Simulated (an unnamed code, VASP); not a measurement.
# Cross-check of AlN between VASP and the unnamed code, part 2 of 2

One calculation is typed for both programs; each brings its own data sets. How far apart do they land? The cell is taken from a series of runs on this material, whose earlier steps may have relaxed, scaled, displaced or heated it; both programs get it as it stands.

VASP 6.6.1 and the unnamed code.

So far: The starting structure; VASP: dielectric response, PBEsol, pair 1.

### 3. The unnamed code: dielectric response, PBEsol, pair 1

Level of this step: the unnamed code beside VASP: Kohn-Sham DFT, plane waves, PBEsol (unnamed code).

The unnamed code runs on its PAW soft_1 files.

The same cell, functional and mesh now go to the unnamed code, which takes its cutoff from its data sets.

Input file input.yaml:

```yaml
crystal:
  lattice:
    - [0.0, 2.1839935596, 2.1839935596]
    - [2.1839935596, 0.0, 2.1839935596]
    - [2.1839935596, 2.1839935596, 0.0]
  atoms:
    - { symbol: Al, position: [0.0, 0.0, 0.0] }
    - { symbol: "N", position: [0.75, 0.75, 0.75] }
kpoints:
  mp_grid: { grid: [9, 9, 9] }
scf:
  occupations: { method: fixed }
hamiltonian:
  xc: pbesol
  pseudopotentials: { kind: paw, paw: { folder: soft_1 }, xc_functional: pbe }
dielectric: {}
```

Run with:

```bash
$ dft run input.yaml --threads 4 --pin off --max-ram 8192MiB --backend cpu --events-out ev --progress --plain --runs-dir out
```

Numbers of over 12 decimals in the logs are rounded to 6 here.

The log of the run:

```text
Engine: dft, x86_64-unknown-linux-gnu
Pseudopotentials: kind: paw
Pseudopotential: Al, paw, valence charge 3, recommended cutoff 420 eV (normal), soft_1/Al.paw
Pseudopotential: N, paw, valence charge 5, recommended cutoff 420 eV (normal), soft_1/N.paw
Functional definition: PBEsol
  exchange = pbesol_x
  correlation = pbesol_c
Crystal: 2 atoms, lattice volume = 20.835 Å³
Basis set: ecut = 420 eV, 411 PW (Γ), exchange–correlation on 48×48×48 points (8 copies of the dense FFT grid, shifted against one another)
Bands: 8, of which v1, the nominal top of the filled ones, is band 4 counted from 1 (3 counted from 0)
Symmetry: 24 space group operations
k-points: 125 of 729 (irreducible under 4 space group operations, time reversal used)
Non-local potential: Al, projectors of the file, l = 0: 2, l = 1: 2, l = 2: 1
Non-local potential: N, projectors of the file, l = 0: 2, l = 1: 2, l = 2: 1
PAW form: soft (Blöchl's): semilocal exchange-correlation on the pseudo side does not see the compensation charge
PAW frozen core: Al, regenerated for the run's functional, and the local potential with it (the file was generated under x = pbe(κ = 0.804, μ = 0.219515), c = pbe(β = 0.066725))
PAW frozen core: N, regenerated for the run's functional, and the local potential with it (the file was generated under x = pbe(κ = 0.804, μ = 0.219515), c = pbe(β = 0.066725))
PAW one-centre angular grid: Al, 110 points (default); XC on 64 Gauss nodes
PAW one-centre angular grid: N, 110 points (default); XC on 64 Gauss nodes
Initial density: superposition of atomic densities (chi_scale 0.1, normalization cell, long waves kept (reshape's long-wave potential 0.00 eV rms))
Initial wavefunctions: pseudopotential atomic-orbital guess
Functional: x = pbesol(κ = 0.804, μ = 0.123457), c = pbesol(β = 0.046)
SCF iter   1: F=—  HF=-907.275632 eV  |F-HF|=—  |Δ(HF+E_count)|=         —  Δρ=1.31e-1  dr2=4.39e0  ethr=3.10e-3  ⟨swp⟩=4.1  Hψ=6493  notcnv=0  defer=11
preconditioner: auto → none  [insulator: Δε(μ)=5.404 eV  Ē_g=16.445 eV  n_scr=0 (ndim 8)  ℏωp=23.0 eV  f_vac=0.000  ε∞_Penn≈3.0]
SCF iter   2: F=—  HF=-906.129784 eV  |F-HF|=—  |Δ(HF+E_count)|=    1.15e0  Δρ=7.44e-2  dr2=6.88e-1  ethr=3.10e-3  ⟨swp⟩=2.6  Hψ=3095  notcnv=0  defer=171
SCF iter   3: F=—  HF=-905.931855 eV  |F-HF|=—  |Δ(HF+E_count)|=   1.98e-1  Δρ=2.24e-2  dr2=5.30e-2  ethr=3.10e-3  ⟨swp⟩=2.4  Hψ=2185  notcnv=0  defer=222
SCF iter   4: F=—  HF=-905.917636 eV  |F-HF|=—  |Δ(HF+E_count)|=   1.42e-2  Δρ=8.98e-4  dr2=6.84e-5  ethr=6.63e-4  ⟨swp⟩=2.0  Hψ=1328  notcnv=0  defer=248
SCF iter   5: F=—  HF=-905.917610 eV  |F-HF|=—  |Δ(HF+E_count)|=   2.58e-5  Δρ=2.85e-4  dr2=4.64e-6  ethr=8.56e-7  ⟨swp⟩=2.1  Hψ=1472  notcnv=0  defer=238
SCF iter   6: F=—  HF=-905.917608 eV  |F-HF|=—  |Δ(HF+E_count)|=   1.89e-6  Δρ=2.15e-5  dr2=5.18e-8  ethr=5.81e-8  ⟨swp⟩=2.0  Hψ=1500  notcnv=0  defer=7
SCF iter   7: F=—  HF=-905.917609 eV  |F-HF|=—  |Δ(HF+E_count)|=   7.44e-7  Δρ=3.83e-6  dr2=1.46e-9  ethr=6.48e-10  ⟨swp⟩=2.0  Hψ=1355  notcnv=0  defer=4
SCF iter   8: F=-905.917609 eV  HF=-905.917609 eV  |F-HF|=2.96e-12  |Δ(HF+E_count)|=  6.54e-10  Δρ=3.28e-7  dr2=1.02e-11  ethr=1.25e-12  ⟨swp⟩=2.8  Hψ=3265  notcnv=0
SCF 1 converged in 8 iterations: F = -905.917609 eV  dr2 = 1.02e-11
  greatest PAW one-centre occupation: 0.787 electrons in one spin orbital (limit 2), on the N atom at site 1 (counted from 0), in its partial waves of l = 0
NSCF: frozen V_eff on 6 k-points
DFPT response loops at Γ: preconditioner auto → none (the input reference at scf.mixing.eps_inf says where Resta's filter doesn't serve); β = 0.50; Broyden in place of MSR1
── the response to a field inside a basis, on 10×10×10 k-points: an SCF that follows is theirs, and a resumed run solves both again ──
Bands: 5, of which v1, the nominal top of the filled ones, is band 4 counted from 1 (3 counted from 0)
k-points: 110 of 1000 (irreducible under 6 space group operations, time reversal used)
Initial density: handed on by an earlier stage of this run
Initial wavefunctions: pseudopotential atomic-orbital guess (no wavefunctions were taken with the density)
Eigensolver: Dense (110 Hₖ)
SCF iter   1: F=—  HF=-905.918649 eV  |F-HF|=—  |Δ(HF+E_count)|=         —  Δρ=3.12e-4  dr2=2.60e-6  ethr=1.00e-1
preconditioner: auto → none  [insulator: Δε(μ)=3.365 eV  Ē_g=11.305 eV  n_scr=0 (ndim 8)  ℏωp=23.0 eV  f_vac=0.000  ε∞_Penn≈5.1]
SCF iter   2: F=—  HF=-905.918651 eV  |F-HF|=—  |Δ(HF+E_count)|=   2.35e-6  Δρ=1.52e-4  dr2=7.47e-7  ethr=3.25e-8
SCF iter   3: F=—  HF=-905.918652 eV  |F-HF|=—  |Δ(HF+E_count)|=   9.91e-7  Δρ=5.06e-5  dr2=3.60e-7  ethr=9.34e-9
SCF iter   4: F=-905.918652 eV  HF=-905.918652 eV  |F-HF|=8.31e-10  |Δ(HF+E_count)|=   7.32e-8  Δρ=4.73e-6  dr2=1.31e-9  ethr=4.50e-9
SCF 1 converged in 4 iterations: F = -905.918652 eV  dr2 = 1.31e-9
DFPT response loops at Γ: mixed as the last ones told, above
SCF converged after 8 iterations
Free energy (F): -905.917609 eV
Harris-Foulkes:  -905.917609 eV  (|F-HF|=2.96e-12)
Internal energy: -905.917609 eV  (E = F + TS)
E sigma→0 (E₀):  -905.917609 eV
Fermi energy:    6.865524 eV
--- Per-component energies (eV) ---
  E_band       = 14.495824
  E_kinetic    = 156.053412
  E_local      = -208.074663  (includes V_loc(G=0)·N_el)
  E_nonlocal   = 44.957480
  E_hartree    = 76.111039
  E_xc         = -97.999645
  E_vxc        = -106.505616  (∫ρ·V_xc dr)
  E_paw        = -580.409721  (= ΣΔE_a)
  E_vpaw       = -24.157662  (= ΣTr[D̂ρ^β])
  E_aug_tail   = 0.000808  (compensation charges beyond the density's cutoff)
  E_ewald      = -296.603555
  E_core_change = 0.047238  (= ΣΔE_core)
  E_smearing   = -0.000000  (= −TS)
  E_closure    = 0.000000  (closes the sum)
  Σ components = -905.917609   (vs F -905.917609, Δ=0.00e0)
--- Band table (eV; the first three rows and the last of 125) ---
  k-point 0: bands = ["-8.0793", "6.8655", "6.8655", "6.8655", "10.9823", "19.3324", "19.3324", "19.3324"]
  k-point 1: bands = ["-7.8974", "5.8845", "6.8023", "6.8023", "11.7724", "18.8636", "19.4846", "19.4846"]
  k-point 2: bands = ["-7.3866", "4.0495", "6.6512", "6.6512", "12.9937", "17.9600", "19.2660", "19.2660"]
  k-point 124: bands = ["-5.8025", "2.3810", "4.0181", "5.7648", "13.7155", "16.6255", "18.2935", "19.8567"]
--- Dielectric response (ions clamped): 3 representative field directions + reference, inside a basis on a mesh of 1000 k-points (Σ response iterations 15) ---
  ε∞ (high-frequency dielectric tensor):
        4.634022    -0.000000    -0.000000
       -0.000000     4.634022     0.000000
       -0.000000     0.000000     4.634022
  Born effective charges Z* (e; rows j = field, columns β = displacement):
    site 0:
         2.54554   -0.00000   -0.00000
         0.00000    2.54554    0.00000
         0.00000    0.00000    2.54554
    site 1:
        -2.54554    0.00000    0.00000
        -0.00000   -2.54554   -0.00000
        -0.00000   -0.00000   -2.54554
  Z* charge neutrality: 6.244e-4 e pre-enforcement
  solved inside a basis spanned on kpoints, on 10×10×10 k-points, its susceptibility summed on 14×14×14: ε∞ is read to err by 1.2e-2, Z* by 8.6e-3 e (field_mesh: kpoints solves on kpoints); Z* is corrected for what the basis lacks
```

It took 7.8 s on 4 threads of Intel Xeon at 2.70GHz, shared host.

### 4. Side by side

Known differences besides the potentials themselves: fixed occupations in the unnamed code, narrow Gaussian smearing in VASP; VASP's response is taken on the typed mesh, the unnamed code refines its own for the field response alone; the cutoff is 420 eV in the unnamed code and 520 eV in VASP; the unnamed code makes its cores anew for this functional, VASP keeps those of its PBE data sets. Total energies have different zeros and are not compared.

Both answers:

```
quantity  unnamed  VASP  difference
   ε∞ xx    4.63  4.63     +0.02 %
   ε∞ yy    4.63  4.63     +0.02 %
   ε∞ zz    4.63  4.63     +0.02 %
```

### 5. The unnamed code: dielectric response, LDA

The response to a field tests empty states and converges slowly with the mesh.

The cell is taken from a series of runs on this material, whose earlier steps may have relaxed, scaled, displaced or heated it; both programs get it as it stands.

Edit input.yaml of step 3 so:

```diff
@@ -13,3 +13,3 @@
 hamiltonian:
-  xc: pbesol
+  xc: lda
   pseudopotentials: { kind: paw, paw: { folder: soft_1 }, xc_functional: pbe }
```

The log of the run:

```text
[...]
Crystal: 2 atoms, lattice volume = 20.835 Å³
Basis set: ecut = 420 eV, 411 PW (Γ), exchange–correlation on 48×48×48 points (8 copies of the dense FFT grid, shifted against one another)
Bands: 8, of which v1, the nominal top of the filled ones, is band 4 counted from 1 (3 counted from 0)
Symmetry: 24 space group operations
k-points: 125 of 729 (irreducible under 4 space group operations, time reversal used)
[...]
4.570074     0.000000    -0.000000
        0.000000     4.570074     0.000000
       -0.000000     0.000000     4.570074
  Born effective charges Z* (e; rows j = field, columns β = displacement):
    site 0:
         2.54639   -0.00000    0.00000
        -0.00000    2.54639    0.00000
        -0.00000    0.00000    2.54639
    site 1:
        -2.54639    0.00000   -0.00000
         0.00000   -2.54639   -0.00000
         0.00000   -0.00000   -2.54639
  Z* charge neutrality: 7.697e-4 e pre-enforcement
[...]
[key lines of the parts left out:]
SCF converged after 8 iterations
Free energy (F): -889.807034 eV
Fermi energy:    6.668595 eV
```

It took 7.1 s on 4 threads of Intel Xeon at 2.70GHz, shared host.

### 6. VASP: dielectric response, LDA

The same cell, functional (in two slightly different forms) and mesh now go to VASP, with its own data sets.

Input file INCAR:

```
SYSTEM = AlN
PREC = Accurate
ENCUT = 520
EDIFF = 1E-08
NELM = 120
ISMEAR = 0
SIGMA = 0.01
LREAL = .FALSE.
ALGO = Normal
GGA = CA
NBANDS = 10
LORBIT = 11
LWAVE = .FALSE.
LCHARG = .FALSE.
ISIF = 2
LEPSILON = .TRUE.
LASPH = .TRUE.
GGA_COMPAT = .FALSE.
EFERMI = MIDGAP
KPAR = 2
```

Input file POSCAR:

```
AlN
1.0
    0.0000000000      2.1839935596      2.1839935596
    2.1839935596      0.0000000000      2.1839935596
    2.1839935596      2.1839935596      0.0000000000
Al N
1 1
Direct
    0.0000000000      0.0000000000      0.0000000000
    0.7500000000      0.7500000000      0.7500000000
```

Input file KPOINTS:

```
Automatic mesh
0
Gamma
9 9 9
0 0 0
```

The projector-augmented-wave data sets are Al and N (LDA family, release 64).

Run with:

```bash
$ mpirun -np 2 vasp_std
```

The log of the run:

```text
[banner, memory and clock lines left out]
running    2 mpi-ranks, on    1 nodes
[...]
LDA part: xc-table for (Slater(with rela. corr.)+CA(PZ))
 , standard interpolation
 POSCAR, INCAR and KPOINTS ok, starting setup
[...]
entering main loop
       N       E                     dE             d eps       ncg     rms          rms(c)
DAV:   1     0.732117668758E+01    0.73212E+01   -0.39544E+03   740   0.661E+02
DAV:   2    -0.181919115543E+02   -0.25513E+02   -0.24551E+02   848   0.128E+02
DAV:   3    -0.188983237754E+02   -0.70641E+00   -0.70556E+00   844   0.200E+01
DAV:   4    -0.189009932876E+02   -0.26695E-02   -0.26694E-02   784   0.150E+00
[...]
DAV:  10    -0.163728619551E+02   -0.20841E-04   -0.59036E-05   776   0.583E-02    0.424E-02
DAV:  11    -0.163728606269E+02    0.13282E-05   -0.12450E-06   786   0.892E-03    0.884E-03
DAV:  12    -0.163728606178E+02    0.91187E-08   -0.36408E-08   834   0.157E-03
   1 F= -.16372861E+02 E0= -.16372861E+02  d E =0.000000E+00
[...]
change of polarisation eV/A/(eV/A) component  2 :     0.071     0.412     0.048
 dielectric tensor                  component  2 :     0.615     4.576     0.421
 Linear response to external field, progress :
  Direction:   3
       N       E                     dE             d eps       ncg     rms          rms(c)
RMM:   1    -0.213836666255E+00   -0.21384E+00   -0.76704E-01  5639   0.211E+00
RMM:   2    -0.218894249653E+00   -0.50576E-02   -0.15545E-03  4013   0.248E-01    0.689E-01
RMM:   3    -0.212146696565E+00    0.67476E-02   -0.33560E-03  3912   0.374E-01    0.404E-01
RMM:   4    -0.219079172113E+00   -0.69325E-02   -0.47146E-03  3935   0.458E-01    0.505E-02
RMM:   5    -0.220196539077E+00   -0.11174E-02   -0.77475E-05  4113   0.710E-02    0.926E-03
RMM:   6    -0.220314287846E+00   -0.11775E-03   -0.58547E-07  4265   0.628E-03    0.388E-03
RMM:   7    -0.220346467620E+00   -0.32180E-04   -0.77302E-08  4228   0.205E-03    0.248E-04
RMM:   8    -0.220348391841E+00   -0.19242E-05    0.10515E-12  4169   0.170E-04    0.979E-05
RMM:   9    -0.220348248467E+00    0.14337E-06    0.26297E-10  3165   0.571E-05    0.405E-06
 change of polarisation eV/A/(eV/A) component  3 :     0.054     0.077     0.412
 dielectric tensor                  component  3 :     0.472     0.670     4.576
 Born effective charges drift removed
```

From OUTCAR (step 6):

```text
  Total       -0.3932493     -0.3932493     -0.3932493      0.0000000     -0.0000000      0.0000000
  in kB      -30.2408846    -30.2408846    -30.2408846      0.0000000     -0.0000000      0.0000000
  external PRESSURE =     -30.2408846 kB  Pullay stress =       0.0000000 kB

 POSITION                                       TOTAL-FORCE (eV/Angst)
 -----------------------------------------------------------------------------------
      0.00000      0.00000      0.00000         0.000000      0.000000      0.000000
      3.27599      3.27599      3.27599        -0.000000     -0.000000     -0.000000
 -----------------------------------------------------------------------------------
    total drift:                                0.000000      0.000000      0.000000

 MACROSCOPIC STATIC DIELECTRIC TENSOR (including local field effects in DFT)
 ------------------------------------------------------
           4.575571     0.000000    -0.000000
           0.000000     4.575571     0.000000
           0.000000     0.000000     4.575571
 ------------------------------------------------------

[... 2 parts as in an earlier step ...]
```

### 7. Side by side

What differs besides the data sets and the points named for the pairs above, as far as they apply: the two LDA forms differ slightly; VASP's log shows a relativistic correction to its local exchange, the unnamed code's none. Total energies have different zeros and are not compared.

Compared:

```
quantity  unnamed  VASP  difference
   ε∞ xx    4.57  4.58     -0.12 %
   ε∞ yy    4.57  4.58     -0.12 %
   ε∞ zz    4.57  4.58     -0.12 %
```

### 8. VASP: dielectric response, PBEsol, pair 3

The response to a field tests empty states and converges slowly with the mesh. The cell compared in this pair holds 20.97 Å³, against 20.83 Å³ for the pair before.

Edit INCAR of step 6 so:

```diff
@@ -9,3 +9,3 @@
 ALGO = Normal
-GGA = CA
+GGA = PS
 NBANDS = 10
```

Input file POSCAR:

```
AlN
1.0
    0.0000000000      2.1885698092      2.1885698092
    2.1885698092      0.0000000000      2.1885698092
    2.1885698092      2.1885698092      0.0000000000
Al N
1 1
Direct
    0.0000000000      0.0000000000      0.0000000000
    0.7500000000      0.7500000000      0.7500000000
```

KPOINTS is that of step 6.

PAW data sets: Al and N (PBE family, release 64).

Run with:

```bash
$ mpirun -np 2 vasp_std
```

The log of the run:

```text
[banner, memory and clock lines left out]
running    2 mpi-ranks, on    1 nodes
[...]
[... a notice as in an earlier step ...]

 LDA part: xc-table for (Slater+PW92), standard interpolation
 POSCAR, INCAR and KPOINTS ok, starting setup
[...]
entering main loop
       N       E                     dE             d eps       ncg     rms          rms(c)
DAV:   1     0.103349293658E+02    0.10335E+02   -0.38810E+03   724   0.666E+02
DAV:   2    -0.169297501999E+02   -0.27265E+02   -0.26129E+02   828   0.142E+02
DAV:   3    -0.178273082649E+02   -0.89756E+00   -0.89637E+00   848   0.255E+01
DAV:   4    -0.178315812484E+02   -0.42730E-02   -0.42728E-02   784   0.189E+00
[...]
DAV:  11    -0.156113446364E+02   -0.10141E-06   -0.99204E-07   788   0.987E-03    0.110E-02
DAV:  12    -0.156113446884E+02   -0.52022E-07   -0.15689E-07   778   0.383E-03    0.828E-04
DAV:  13    -0.156113446860E+02    0.24675E-08   -0.50986E-08   744   0.124E-03
   1 F= -.15611345E+02 E0= -.15611345E+02  d E =0.000000E+00
[...]
change of polarisation eV/A/(eV/A) component  2 :     0.073     0.422     0.049
 dielectric tensor                  component  2 :     0.630     4.645     0.426
 Linear response to external field, progress :
  Direction:   3
       N       E                     dE             d eps       ncg     rms          rms(c)
RMM:   1    -0.216638986312E+00   -0.21664E+00   -0.78402E-01  5586   0.219E+00
RMM:   2    -0.222230425849E+00   -0.55914E-02   -0.18638E-03  4026   0.298E-01    0.694E-01
RMM:   3    -0.217195424515E+00    0.50350E-02   -0.31673E-03  3918   0.369E-01    0.415E-01
RMM:   4    -0.227270970761E+00   -0.10076E-01   -0.48870E-03  4074   0.461E-01    0.575E-02
RMM:   5    -0.228944210720E+00   -0.16732E-02   -0.72310E-05  4120   0.679E-02    0.956E-03
RMM:   6    -0.229015549035E+00   -0.71338E-04   -0.59534E-07  4285   0.654E-03    0.418E-03
RMM:   7    -0.229097396860E+00   -0.81848E-04   -0.17943E-07  4173   0.374E-03    0.265E-04
RMM:   8    -0.229097265807E+00    0.13105E-06   -0.95674E-10  4478   0.277E-04    0.104E-04
RMM:   9    -0.229097522300E+00   -0.25649E-06    0.17807E-10  3724   0.144E-04    0.665E-06
 change of polarisation eV/A/(eV/A) component  3 :     0.056     0.079     0.422
 dielectric tensor                  component  3 :     0.483     0.681     4.645
 Born effective charges drift removed
```

OUTCAR, selected parts (step 8):

```text
  Total        0.0071942      0.0071942      0.0071942      0.0000000     -0.0000000      0.0000000
  in kB        0.5497742      0.5497742      0.5497742      0.0000000     -0.0000000      0.0000000
  external PRESSURE =       0.5497742 kB  Pullay stress =       0.0000000 kB

 POSITION                                       TOTAL-FORCE (eV/Angst)
 -----------------------------------------------------------------------------------
      0.00000      0.00000      0.00000        -0.000000     -0.000000     -0.000000
      3.28285      3.28285      3.28285         0.000000      0.000000      0.000000
 -----------------------------------------------------------------------------------
    total drift:                               -0.000000     -0.000000     -0.000000

 MACROSCOPIC STATIC DIELECTRIC TENSOR (including local field effects in DFT)
 ------------------------------------------------------
           4.645114    -0.000000     0.000000
           0.000000     4.645114     0.000000
           0.000000    -0.000000     4.645114
 ------------------------------------------------------

[... 1 part as in an earlier step ...]

[... 1 further part left out ...]
```

### 9. The unnamed code: dielectric response, PBEsol, pair 3

The same cell, functional and mesh now go to the unnamed code, which takes its cutoff from its data sets.

The cell is taken from a series of runs on this material, whose earlier steps may have relaxed, scaled, displaced or heated it; both programs get it as it stands.

input.yaml, the sections that differ from step 5:

```yaml
crystal:
  lattice:
    - [0.0, 2.1885698092, 2.1885698092]
    - [2.1885698092, 0.0, 2.1885698092]
    - [2.1885698092, 2.1885698092, 0.0]
  atoms:
    - { symbol: Al, position: [0.0, 0.0, 0.0] }
    - { symbol: "N", position: [0.75, 0.75, 0.75] }
hamiltonian:
  xc: pbesol
  pseudopotentials: { kind: paw, paw: { folder: soft_1 }, xc_functional: pbe }
# kpoints, scf, dielectric: as in step 5
```

Run with:

```bash
$ dft run input.yaml --threads 4 --pin off --max-ram 8192MiB --backend cpu --events-out ev --progress --plain --runs-dir out
```

The log of the run:

```text
[...]
Crystal: 2 atoms, lattice volume = 20.966 Å³
Basis set: ecut = 420 eV, 411 PW (Γ), exchange–correlation on 48×48×48 points (8 copies of the dense FFT grid, shifted against one another)
Bands: 8, of which v1, the nominal top of the filled ones, is band 4 counted from 1 (3 counted from 0)
Symmetry: 24 space group operations
k-points: 125 of 729 (irreducible under 4 space group operations, time reversal used)
[...]
4.645755     0.000000     0.000000
        0.000000     4.645755     0.000000
        0.000000     0.000000     4.645755
  Born effective charges Z* (e; rows j = field, columns β = displacement):
    site 0:
         2.54642   -0.00000   -0.00000
         0.00000    2.54642    0.00000
         0.00000    0.00000    2.54642
    site 1:
        -2.54642    0.00000    0.00000
        -0.00000   -2.54642   -0.00000
        -0.00000   -0.00000   -2.54642
  Z* charge neutrality: 5.782e-4 e pre-enforcement
[...]
[key lines of the parts left out:]
SCF converged after 8 iterations
Free energy (F): -905.918149 eV
Fermi energy:    6.800137 eV
```

It took 6.1 s on 4 threads of Intel Xeon at 2.70GHz, shared host.

### 10. Side by side

The two programs side by side:

```csv
quantity,unnamed code,VASP,difference
ε∞ xx,4.65,4.65,+0.01 %
ε∞ yy,4.65,4.65,+0.01 %
ε∞ zz,4.65,4.65,+0.01 %
```

### 11. Summary of results

```json
{"difference in ε∞ xx (dielectric response, PBEsol, pair 1)": "0.016 %", "difference in ε∞ xx (dielectric response, LDA)": "-0.12 %", "difference in ε∞ xx (dielectric response, PBEsol, pair 3)": "0.014 %"}
```

What this shows: The difference in ε∞ xx is -0.12 % (dielectric response, LDA), within the 5 % picked in this series as the mark of a large difference. 1 further pair of this series is not shown here. How closely two codes agree says nothing of how well the functional describes the real material.

[Lines on the potential files, build, host, timing and source positions are cut from VASP's logs without a mark.]

[Logs are printed without paths, hosts, clocks, repeated set-up lines and the standing remarks that a program may print on its own settings, such as how far it seeks lower states.]

[Hosts, paths, dates, database ids (printed as entryN), source tags and the programs' standing remarks are cut or masked in the printed files.]

[VASP runs that did not converge can be left out without a line of their own.]
